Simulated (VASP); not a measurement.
# YHg: single point with PBEsol

YHg:

```xyz
2
Lattice="3.6820 0.0000 0.0000 0.0000 3.6820 0.0000 0.0000 0.0000 3.6820" Properties=species:S:1:pos:R:3 pbc="T T T"
Y     1.8410    1.8410    1.8660
Hg    0.0000    0.0000    0.0000
```

This cell differs from its parent crystal: all Y atoms moved +0.025 Å, as atom 1 along Cartesian [0 0 1].

- Program: VASP 6.6.1
- Task: single point
- Functional: PBEsol
- Potentials or basis: VASP PAW PBE potentials, release 64 (Y_sv, Hg)
- Cutoff: 520 eV
- k mesh: 14 × 14 × 14
- Occupations: gaussian, width 0.15 eV
- Spin: no spin polarisation
- Dipole correction: no
- Further INCAR settings: ALGO = Fast; EDIFF = 1e-07; NBANDS = 18

* Pressure: -1.0 GPa
* Largest force: 0.054 eV/Å
* Band gap on the k mesh: zero (an odd number of electrons rules out a gap without spin polarisation)

Forces on the atoms (eV/Å):
```
Y    0.000  0.000 -0.054
Hg   0.000  0.000  0.054
```

Levels at points of the mesh, in eV from the Fermi level:
| k point | band 7 | band 8 | band 9 | band 10 | band 11 | band 12 | band 13 | band 14 | band 15 | band 16 |
| --- | --- | --- | --- | --- | --- | --- | --- | --- | --- | --- |
| (0.00, 0.00, 0.00) | -7.75 | -7.17 | -7.17 | -7.17 | 0.25 | 0.25 | 3.82 | 3.82 | 3.82 | 4.45 |
| (0.50, 0.00, 0.00) | -7.28 | -7.28 | -7.10 | -5.00 | -3.66 | 0.01 | 1.04 | 1.04 | 3.58 | 4.80 |
| (0.00, 0.00, 0.50) | -7.28 | -7.28 | -7.10 | -5.00 | -3.66 | 0.01 | 1.04 | 1.04 | 3.58 | 4.80 |
| (0.50, 0.50, 0.00) | -7.43 | -7.43 | -6.76 | -4.55 | -0.55 | -0.55 | 0.51 | 2.87 | 2.87 | 4.77 |
| (0.00, 0.50, 0.50) | -7.43 | -7.43 | -6.76 | -4.55 | -0.55 | -0.55 | 0.51 | 2.87 | 2.87 | 4.77 |
| (0.50, 0.50, 0.50) | -7.49 | -6.74 | -6.74 | -2.04 | -2.00 | -2.00 | -1.89 | 4.90 | 4.90 | 5.39 |

Run time: 3.2 min on 1 thread of Intel(R) Xeon(R) Platinum 8488C (Sapphire Rapids), with other jobs on the host, peak memory 0.41 GiB.

Caveat: the cell differs from its parent crystal (all Y atoms moved +0.025 Å, as atom 1 along Cartesian [0 0 1]); the PAW data sets were made with another functional, which shifts forces and pressure a little; spin-orbit coupling is left out, which moves the levels of the heavy elements.
